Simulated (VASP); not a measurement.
# LuHg (P1) in VASP: notebook

LuHg is run at these levels: LDA; tasks: single point.

Everything below comes from runs of VASP 6.6.1. Logs are shortened: lines on timing, memory, paths and dates and some standing lists are left out, and cuts for length are marked.

### Step 1. The cell of the first run

The typed cell holds 4 atoms: a = 7.214 Å, b = 3.607 Å, c = 3.607 Å, α = 90.00°, β = 90.00°, γ = 90.00°.

### Step 2. Single point, LDA

Contents of INCAR:

```
SYSTEM = LuHg
PREC = Accurate
ENCUT = 520
EDIFF = 1E-7
ISMEAR = -1
SIGMA = 0.08
LREAL = .FALSE.
LASPH = .TRUE.
NELM = 100
ALGO = Normal
ISIF = 2
LWAVE = .FALSE.
LCHARG = .TRUE.
GGA = CA
LELF = .TRUE.
LVHAR = .TRUE.
NBANDS = 45
```

Contents of KPOINTS:

```
regular mesh
0
G
  3 5 5
  0 0 0
```

Contents of POSCAR:

```
LuHg
1.0
    7.2140000000      0.0000000000      0.0000000000
    0.0000000000      3.6070000000      0.0000000000
    0.0000000000      0.0000000000      3.6070000000
Lu Hg
2 2
Direct
    0.2542741891      0.5049703355      0.4962112559
    0.7518631827      0.4921688384      0.5004643748
   -0.0025372886      0.0035639035     -0.0010277239
    0.4971839479     -0.0010687552      0.0039276407
```

Potentials or basis: VASP PAW PBE potentials, release 64 (Lu, Hg).

Launch:

```sh
$ cat potpaw_PBE.64/Lu/POTCAR potpaw_PBE.64/Hg/POTCAR > POTCAR
$ mpirun -np 1 vasp_std > vasp.out
```

OUTCAR:

```text
SYSTEM = LuHg
   PREC = Accurate
   ENCUT = 520
   EDIFF = 1E-7
   ISMEAR = -1
   LREAL = .FALSE.
   LASPH = .TRUE.
   NELM = 100
   ISIF = 2
   GGA = CA

 ion  position               nearest neighbor table
   1  0.254  0.505  0.496-   4 3.07   4 3.09   4 3.10   4 3.12   3 3.14   3 3.15   3 3.16   3 3.16
                             2 3.59   2 3.62
   2  0.752  0.492  0.500-   3 3.08   3 3.08   4 3.12   3 3.13   3 3.13   4 3.14   4 3.15   4 3.16
                             1 3.59   1 3.62
   3  0.997  0.004  0.999-   2 3.08   2 3.08   2 3.13   2 3.13   1 3.14   1 3.15   1 3.16   1 3.16
                             4 3.61   4 3.61
   4  0.497  0.999  0.004-   1 3.07   1 3.09   1 3.10   2 3.12   1 3.12   2 3.14   2 3.15   2 3.16
                             3 3.61   3 3.61

  LATTYP: Found a simple tetragonal cell.
 ALAT       =     3.6070000000
 C/A-ratio  =     2.0000000000

  Lattice vectors:

 A1 = (   0.0000000000,   3.6070000000,   0.0000000000)
 A2 = (   0.0000000000,   0.0000000000,   3.6070000000)
 A3 = (   7.2140000000,   0.0000000000,   0.0000000000)

Analysis of symmetry for initial positions (statically):
=====================================================================
 Subroutine PRICEL returns:
 Original cell was already a primitive cell.

 Routine SETGRP: Setting up the symmetry group for a
 simple tetragonal supercell.

 Subroutine GETGRP returns: Found  1 space group operations
 (whereof  1 operations were pure point group operations)
 out of a pool of 16 trial point group operations.

The static configuration has the point symmetry C_1 .

Analysis of symmetry for dynamics (positions and initial velocities):
=====================================================================
 Subroutine PRICEL returns:
 Original cell was already a primitive cell.

 Routine SETGRP: Setting up the symmetry group for a
 simple tetragonal supercell.

 Subroutine GETGRP returns: Found  1 space group operations
 (whereof  1 operations were pure point group operations)
 out of a pool of 16 trial point group operations.

The dynamic configuration has the point symmetry C_1 .

 Subroutine INISYM returns: Found  1 space group operations
 (whereof  1 operations are pure point group operations),
 and found     1 'primitive' translations

----------------------------------------------------------------------------------------

                                     Primitive cell

  volume of cell :      93.8574

  direct lattice vectors                    reciprocal lattice vectors
     7.214000000  0.000000000  0.000000000     0.138619351  0.000000000  0.000000000
     0.000000000  3.607000000  0.000000000     0.000000000  0.277238703  0.000000000
     0.000000000  0.000000000  3.607000000     0.000000000  0.000000000  0.277238703

  length of vectors
     7.214000000  3.607000000  3.607000000     0.138619351  0.277238703  0.277238703

  position of ions in fractional coordinates (direct lattice)
     0.254274189  0.504970335  0.496211256
     0.751863183  0.492168838  0.500464375
     0.997462711  0.003563904  0.998972276
     0.497183948  0.998931245  0.003927641

  ion indices of the primitive-cell ions
   primitive index   ion index
                 1           1
                 2           2
                 3           3
                 4           4

----------------------------------------------------------------------------------------

 KPOINTS: regular mesh

Automatic generation of k-mesh.
 Grid dimensions read from file:
 generate k-points for:    3    5    5

 Generating k-lattice:

  Cartesian coordinates                     Fractional coordinates (reciprocal lattice)
     0.046206450  0.000000000  0.000000000     0.333333333  0.000000000  0.000000000
     0.000000000  0.055447741  0.000000000     0.000000000  0.200000000  0.000000000
     0.000000000  0.000000000  0.055447741     0.000000000  0.000000000  0.200000000

  Length of vectors
     0.046206450  0.055447741  0.055447741

  Shift w.r.t. Gamma in fractional coordinates (k-lattice)
     0.000000000  0.000000000  0.000000000

 Subroutine IBZKPT returns following result:
 ===========================================

 Found     38 irreducible k-points:

 Following reciprocal coordinates:
            Coordinates               Weight
  0.000000  0.000000  0.000000      1.000000
  0.333333  0.000000  0.000000      2.000000
  0.000000  0.200000  0.000000      2.000000
  0.000000  0.000000  0.200000      2.000000
  0.333333  0.200000  0.000000      2.000000
  0.333333  0.000000  0.200000      2.000000
[... 16 lines left out ...]
  0.000000 -0.400000  0.200000      2.000000
  0.000000  0.200000  0.400000      2.000000
 [... further k-points ...]
   k-points           NKPTS =     38   k-points in BZ     NKDIM =     38   number of bands    NBANDS=     45
   number of dos      NEDOS =    301   number of ions     NIONS =      4
   total plane-waves  NPLWV =  42336
   dimension x,y,z NGX =    54 NGY =   28 NGZ =   28
   dimension x,y,z NGXF=   108 NGYF=   56 NGZF=   56
   ions per type =               2   2
   NGX,Y,Z   is equivalent  to a cutoff of  12.44, 12.91, 12.91 a.u.
   NGXF,Y,Z  is equivalent  to a cutoff of  24.89, 25.81, 25.81 a.u.
 SYSTEM =  LuHg
   PREC   = accura    normal or accurate (medium, high low for compatibility)
   ISTART =      0    job   : 0-new  1-cont  2-samecut
   ICHARG =      2    charge: 1-file 2-atom 10-const
   ISPIN  =      1    spin polarized calculation?
   LNONCOLLINEAR =      F non collinear calculations
   LSORBIT =      F    spin-orbit coupling
   LASPH  =      T    aspherical Exc in radial PAW
   ENCUT  =  520.0 eV  38.22 Ry    6.18 a.u.  13.41  6.71  6.71*2*pi/ulx,y,z
   NELM   =    100;   NELMIN=  2; NELMDL= -5     # of ELM steps
   EDIFF  = 0.1E-06   stopping-criterion for ELM
   LREAL  =      F    real-space projection
   EDIFFG = 0.1E-05   stopping-criterion for IOM
   NSW    =      0    number of steps for IOM
   IBRION =     -1    ionic relax: 0-MD 1-quasi-New 2-CG
   NFREE  =      0    steps in history (QN), initial steepest desc. (CG)
   ISIF   =      2    stress and relaxation
   ISYM   =      2    0-nonsym 1-usesym 2-fastsym
   POTIM  = 0.5000    time-step for ionic-motion
   TEBEG  =    0.0;   TEEND  =   0.0 temperature during run
   PSTRESS=    0.0 pullay stress
   NELECT =      74.0000    total number of electrons
   NUPDOWN=      -1.0000    fix difference up-down
   EMIN   =  10.00;   EMAX   =-10.00  energy-range for DOS
   EFERMI =   0.00;   METHOD = LEGACY
   ISMEAR =    -1;   SIGMA  =   0.08  broadening in eV -4-tet -1-fermi 0-gaus
   EFERMI_NEDOS =   21; number of points for ismear=-14 and -15
   IALGO  =     38    algorithm
   IMIX   =      4    mixing-type and parameters
     AMIX     =   0.40;   BMIX     =  1.00
     AMIX_MAG =   1.60;   BMIX_MAG =  1.00
  volume/ion in A,a.u.               =      23.46       158.35
  Fermi-wavevector in a.u.,A,eV,Ry     =   1.512386  2.857995 31.120754  2.287311
  Thomas-Fermi vector in A             =   2.622317
   LORBIT       =      0    0 simple, 1 ext, 2 COOP (PROOUT), +10 PAW based schemes
   GGA     = CA    functional components
   LHFCALC =     F    Hartree Fock is set to
   AEXX    =    0.0000 exact exchange contribution
   IVDW    =     0    specifies the selected vdW correction
   LEPSILON=     F    determine dielectric tensor
   LRPA    =     F    only Hartree local field effects (RPA)
 non-spin polarized calculation
  energy-cutoff  :      520.00
  volume of cell :       93.86
 maximum number of plane-waves:      2554
 NGX is ok and might be reduce to    54
   NGX = 27   NGY = 13   NGZ = 13

 number of electron      73.9999997 magnetization

 Free energy of the ion-electron system (eV)
  ---------------------------------------------------
  ext. energy  EPLUGINS =         0.00000000
  ---------------------------------------------------
  free energy    TOTEN  =       -14.53608199 eV

  energy without entropy =      -14.43830117  energy(sigma->0) =      -14.48719158

 E-fermi :   3.3894     XC(G=0): -11.6969

 val. band max:        3.3645946837   @ k =   0.0000   0.2000   0.2000
 cond. band min:       3.3963357104   @ k =   0.3333   0.2000  -0.2000
 fundamental gap:      0.0317410268
 Fermi energy:         3.3893890374

 k-point     1 :       0.0000    0.0000    0.0000
  band No.  band energies     occupation
      1     -53.1892      2.00000
      2     -53.1832      2.00000
      3     -24.1619      2.00000
      4     -23.9704      2.00000
      5     -23.9686      2.00000
      6     -23.9686      2.00000
[... 37 lines left out ...]
     44       7.6995      0.00000
     45       7.8754      0.00000

 k-point     2 :       0.3333    0.0000    0.0000
  band No.  band energies     occupation
      1     -53.1879      2.00000
      2     -53.1845      2.00000
      3     -24.1149      2.00000
      4     -24.0189      2.00000
      5     -23.9655      2.00000
      6     -23.9654      2.00000
[... 37 lines left out ...]
     44       7.2860      0.00000
     45       7.4753      0.00000

 k-point     3 :       0.0000    0.2000    0.0000
  band No.  band energies     occupation
      1     -53.1872      2.00000
      2     -53.1813      2.00000
      3     -24.1513      2.00000
      4     -24.0358      2.00000
      5     -24.0165      2.00000
      6     -23.9658      2.00000
[... 37 lines left out ...]
     44       7.0975      0.00000
     45       7.5932      0.00000

 k-point     4 :       0.0000    0.0000    0.2000
  band No.  band energies     occupation
      1     -53.1872      2.00000
      2     -53.1813      2.00000
      3     -24.1513      2.00000
      4     -24.0358      2.00000
      5     -24.0164      2.00000
      6     -23.9658      2.00000
[... 901 lines left out ...]
     44       7.0924      0.00000
     45       7.4554      0.00000

 k-point    23 :       0.0000   -0.4000    0.2000
  band No.  band energies     occupation
      1     -53.1821      2.00000
      2     -53.1763      2.00000
      3     -24.1325      2.00000
      4     -24.1281      2.00000
      5     -24.1078      2.00000
      6     -24.0182      2.00000
[... 37 lines left out ...]
     44       7.1005      0.00000
     45       7.4570      0.00000

 k-point    24 :       0.0000    0.2000    0.4000
  band No.  band energies     occupation
      1     -53.1821      2.00000
      2     -53.1763      2.00000
      3     -24.1324      2.00000
      4     -24.1282      2.00000
      5     -24.1078      2.00000
      6     -24.0182      2.00000
[... 37 lines left out ...]
     44       7.1051      0.00000
     45       7.4503      0.00000

 [... further k-points ...]

------------------------ aborting loop because EDIFF is reached ----------------------------------------

  FORCE on cell =-STRESS in cart. coord.  units (eV):
  Direction    XX          YY          ZZ          XY          YZ          ZX
  --------------------------------------------------------------------------------------
  -------------------------------------------------------------------------------------
  Total       -2.2855269     -2.0350553     -2.0332600     -0.0065571     -0.0045378     -0.0117013
  in kB      -39.0147210    -34.7390853    -34.7084380     -0.1119319     -0.0774620     -0.1997450
  external PRESSURE =     -36.1540814 kB  Pullay stress =       0.0000000 kB

 VOLUME and BASIS-vectors are now :
 -----------------------------------------------------------------------------
  energy-cutoff  :      520.00
  volume of cell :       93.86
      direct lattice vectors                 reciprocal lattice vectors
     7.214000000  0.000000000  0.000000000     0.138619351  0.000000000  0.000000000
     0.000000000  3.607000000  0.000000000     0.000000000  0.277238703  0.000000000
     0.000000000  0.000000000  3.607000000     0.000000000  0.000000000  0.277238703

 POSITION                                       TOTAL-FORCE (eV/Angst)
 -----------------------------------------------------------------------------------
      1.83433      1.82143      1.78983        -0.125619     -0.052707      0.043832
      5.42394      1.77525      1.80517        -0.031820      0.084103     -0.005623
      7.19570      0.01285      3.60329         0.075366     -0.036687     -0.001198
      3.58669      3.60314      0.01417         0.082073      0.005291     -0.037011
 -----------------------------------------------------------------------------------
    total drift:                               -0.000755      0.000096      0.000049

  FREE ENERGIE OF THE ION-ELECTRON SYSTEM (eV)
  ---------------------------------------------------
  free  energy   TOTEN  =       -14.5360819942 eV

  energy  without entropy=      -14.4383011657  energy(sigma->0) =      -14.48719158
```

Wall time 3.3 min (1 thread of AMD EPYC 7R43 (Zen 3), shared host); peak memory 0.23 GiB.

Results:

```yaml
Free_energy: -14.5361 eV
Pressure: -3.6 GPa
Largest_force: 0.143 eV/Å
Band_gap_on_the_k_mesh: zero (bands 37 and 38 overlap by 1.43 eV)
```

Forces on the atoms (eV/Å):
```
Lu  -0.126 -0.053  0.044
Lu  -0.032  0.084 -0.006
Hg   0.075 -0.037 -0.001
Hg   0.082  0.005 -0.037
```

Levels at points of the mesh, in eV from the Fermi level:
```csv
k point,band 33,band 34,band 35,band 36,band 37,band 38,band 39,band 40,band 41,band 42
"(0.00, 0.00, 0.00)",-5.55,-5.18,-4.55,0.05,0.37,0.37,1.14,1.15,4.01,4.29
```

Caveat: the cell stands under tension; the PAW data sets were made with another functional, which shifts forces and pressure a little; spin-orbit coupling is left out, which moves the levels of the heavy elements.

### Step 3. Single point, LDA

Contents of INCAR:

```
SYSTEM = LuHg
PREC = Accurate ; ENCUT = 520
EDIFF = 1E-7 ; ISMEAR = -1
SIGMA = 0.08 ; LREAL = .False.
LASPH = .True. ; NELM = 80
ALGO = Normal ; ISIF = 2
LWAVE = .False. ; LCHARG = .False.
GGA = CA ; NBANDS = 45
```

Contents of KPOINTS:

```
Automatic mesh
0
Gamma
  3 5 5
  0 0 0
```

Contents of POSCAR:

```
LuHg
1.0
    7.2140000000      0.0000000000      0.0000000000
    0.0000000000      3.6070000000      0.0000000000
    0.0000000000      0.0000000000      3.6070000000
Lu Hg
2 2
Direct
    0.2584488495      0.5098547269      0.4924926532
    0.7537033546      0.4844724147      0.5009182146
   -0.0050235653      0.0070759634     -0.0020562795
    0.4944238980     -0.0021278070      0.0078037150
```

Potentials or basis: VASP PAW PBE potentials, release 64 (Lu, Hg).

Launch:

```sh
$ cat potpaw_PBE.64/Lu/POTCAR potpaw_PBE.64/Hg/POTCAR > POTCAR
$ mpirun -np 1 vasp_std > vasp.out
```

OUTCAR:

```text
SYSTEM = LuHg
   PREC = Accurate
   ENCUT = 520
   EDIFF = 1E-7
   ISMEAR = -1
   LREAL = .False.
   LASPH = .True.
   NELM = 80
   ISIF = 2
   GGA = CA

 ion  position               nearest neighbor table
   1  0.258  0.510  0.492-   4 3.01   4 3.06   4 3.07   4 3.12   3 3.16   3 3.18   3 3.19   3 3.20
                             2 3.57   2 3.64
   2  0.754  0.484  0.501-   3 3.03   3 3.05   4 3.12   3 3.13   3 3.14   4 3.15   4 3.18   4 3.20
                             1 3.57   1 3.64
   3  0.995  0.007  0.998-   2 3.03   2 3.05   2 3.13   2 3.14   1 3.16   1 3.18   1 3.19   1 3.20
[... 1358 lines left out ...]
  -------------------------------------------------------------------------------------
  Total       -2.1666945     -1.9387764     -1.9202546     -0.0236695     -0.0238924     -0.0466188
  in kB      -36.9862109    -33.0955715    -32.7793980     -0.4040465     -0.4078516     -0.7957985
  external PRESSURE =     -34.2870601 kB  Pullay stress =       0.0000000 kB

 VOLUME and BASIS-vectors are now :
 -----------------------------------------------------------------------------
  energy-cutoff  :      520.00
  volume of cell :       93.86
      direct lattice vectors                 reciprocal lattice vectors
     7.214000000  0.000000000  0.000000000     0.138619351  0.000000000  0.000000000
     0.000000000  3.607000000  0.000000000     0.000000000  0.277238703  0.000000000
     0.000000000  0.000000000  3.607000000     0.000000000  0.000000000  0.277238703

 POSITION                                       TOTAL-FORCE (eV/Angst)
 -----------------------------------------------------------------------------------
      1.86445      1.83905      1.77642        -0.253665     -0.112140      0.096111
      5.43722      1.74749      1.80681        -0.067836      0.173260     -0.015623
      7.17776      0.02552      3.59958         0.153837     -0.086707      0.002188
      3.56677      3.59933      0.02815         0.167664      0.025587     -0.082676
 -----------------------------------------------------------------------------------
    total drift:                               -0.000513     -0.000032      0.000176

  FREE ENERGIE OF THE ION-ELECTRON SYSTEM (eV)
  ---------------------------------------------------
  free  energy   TOTEN  =       -14.5176423876 eV

  energy  without entropy=      -14.4219104884  energy(sigma->0) =      -14.46977644
```

OSZICAR:

```text
N       E                     dE             d eps       ncg     rms          rms(c)
DAV:   1     0.623367234953E+03    0.62337E+03   -0.30142E+04  5140   0.534E+03
DAV:   2     0.695971352585E+02   -0.55377E+03   -0.52979E+03  4052   0.804E+02
DAV:   3    -0.666703018990E+01   -0.76264E+02   -0.74308E+02  3682   0.183E+02
DAV:   4    -0.153433645168E+02   -0.86763E+01   -0.85929E+01  5712   0.480E+01
DAV:   5    -0.156482794204E+02   -0.30491E+00   -0.30442E+00  4775   0.819E+00    0.900E+00
DAV:   6    -0.146008898284E+02    0.10474E+01   -0.36619E+00  5002   0.145E+01    0.475E+00
DAV:   7    -0.145440605733E+02    0.56829E-01   -0.31037E-01  5308   0.554E+00    0.245E+00
DAV:   8    -0.145179731393E+02    0.26087E-01   -0.71725E-02  5531   0.542E+00    0.186E-01
DAV:   9    -0.145175854520E+02    0.38769E-03   -0.85071E-03  5398   0.199E+00    0.124E-01
DAV:  10    -0.145175694910E+02    0.15961E-04   -0.19730E-03  4918   0.904E-01    0.965E-02
DAV:  11    -0.145176342862E+02   -0.64795E-04   -0.75535E-04  4073   0.235E-01    0.388E-02
DAV:  12    -0.145176447864E+02   -0.10500E-04   -0.14532E-04  5495   0.393E-01    0.244E-02
DAV:  13    -0.145176425585E+02    0.22279E-05   -0.42951E-05  5302   0.385E-01    0.712E-03
DAV:  14    -0.145176421272E+02    0.43127E-06   -0.96340E-06  5410   0.729E-02    0.294E-03
DAV:  15    -0.145176424697E+02   -0.34249E-06   -0.43974E-06  5348   0.354E-02    0.275E-03
DAV:  16    -0.145176423740E+02    0.95668E-07   -0.15936E-06  4952   0.318E-02    0.968E-04
DAV:  17    -0.145176423876E+02   -0.13610E-07   -0.21474E-07  2903   0.120E-02
   1 F= -.14517642E+02 E0= -.14469776E+02  d E =-.957319E-01
```

Wall time 3.9 min (1 thread of AMD EPYC 7R43 (Zen 3), shared host); peak memory 0.24 GiB.

What came out:

- Free energy: -14.5176 eV
- Pressure: -3.4 GPa
- Largest force: 0.294 eV/Å
- Band gap on the k mesh: zero (bands 37 and 38 overlap by 1.41 eV)

Forces on the atoms (eV/Å):
```
Lu  -0.254 -0.112  0.096
Lu  -0.068  0.173 -0.016
Hg   0.154 -0.087  0.002
Hg   0.168  0.026 -0.083
```

Caveat: the cell stands under tension; the PAW data sets were made with another functional, which shifts forces and pressure a little; spin-orbit coupling is left out, which moves the levels of the heavy elements.
